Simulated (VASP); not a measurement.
Mo7Ir8 (a cell with a defect): single point with PBE

The system is Mo7Ir8 (a cell with a defect).

```
Ir Mo
1.0
     8.95652    0.00000    0.00000
     0.00000    5.56522    0.00000
     0.00000    0.00000    4.85743
Ir Mo
8 7
Direct
  0.12542 0.25282 0.67229
  0.38513 0.24931 0.31862
  0.12542 0.74941 0.67877
  0.37082 0.74596 0.32544
  0.62542 0.23918 0.72390
  0.86572 0.24931 0.31862
  0.62542 0.72516 0.65330
  0.88003 0.74596 0.32545
  0.12542 0.00486 0.18093
  0.37091 0.00345 0.83206
  0.12542 0.49872 0.17667
  0.37625 0.50124 0.84239
  0.87994 0.00345 0.83205
  0.62543 0.87790 0.13768
  0.87459 0.50124 0.84239
```

```yaml
Program: VASP 6.6.1
Task: single point
Functional: PBE
Potentials_or_basis: VASP PAW PBE potentials, release 64 (Ir, Mo_sv)
Cutoff: 520 eV
k_mesh: 2 × 3 × 3
Occupations: gaussian, width 0.1 eV
Spin: no spin polarisation
Dipole_correction: no
Further_INCAR_settings: LREAL = Auto; ALGO = Fast; EDIFF = 1e-06; NBANDS = 98
```

```json
{
  "Pressure": "-7.1 GPa",
  "Largest force": "1.693 eV/Å",
  "Band gap on the k mesh": "none (metal or under the smearing width)"
}
```

Forces in eV/Å, atoms in the order of the input:
```
Ir   0.000 -0.052 -0.018
Ir  -0.026 -0.100 -0.011
Ir   0.000 -0.100 -0.049
Ir   0.160 -0.140 -0.022
Ir   0.000 -0.234 -0.549
Ir   0.026 -0.100 -0.011
Ir   0.000 -0.448  0.456
Ir  -0.160 -0.140 -0.022
Mo   0.000 -0.056 -0.003
Mo  -0.030 -0.043 -0.055
Mo   0.000 -0.076 -0.058
Mo   0.097 -0.068  0.055
Mo   0.030 -0.043 -0.055
Mo   0.000  1.669  0.287
Mo  -0.097 -0.068  0.055
```

Stress tensor (GPa, compression positive):
```
-8.61  0.00  0.00
 0.00 -6.69 -0.60
 0.00 -0.60 -5.87
```

Levels at points of the mesh, in eV from the Fermi level:
```tsv
k point	band 81	band 82	band 83	band 84	band 85	band 86	band 87	band 88	band 89	band 90
(0.00, 0.00, 0.00)	-0.67	-0.54	-0.47	-0.32	0.03	0.07	0.47	0.52	0.88	0.99
(0.50, 0.00, 0.00)	-0.70	-0.45	-0.33	-0.26	-0.09	-0.06	0.33	0.47	0.93	0.96
```

Run time: 12 min on 1 thread of Intel(R) Xeon(R) 6975P-C (Granite Rapids) (shared host), peak memory 0.41 GiB.

Caveat: the k mesh is coarse (spacing up to 0.43 Å⁻¹), so the values aren't converged. The run has no spin-orbit coupling, so splittings on Ir are missing.
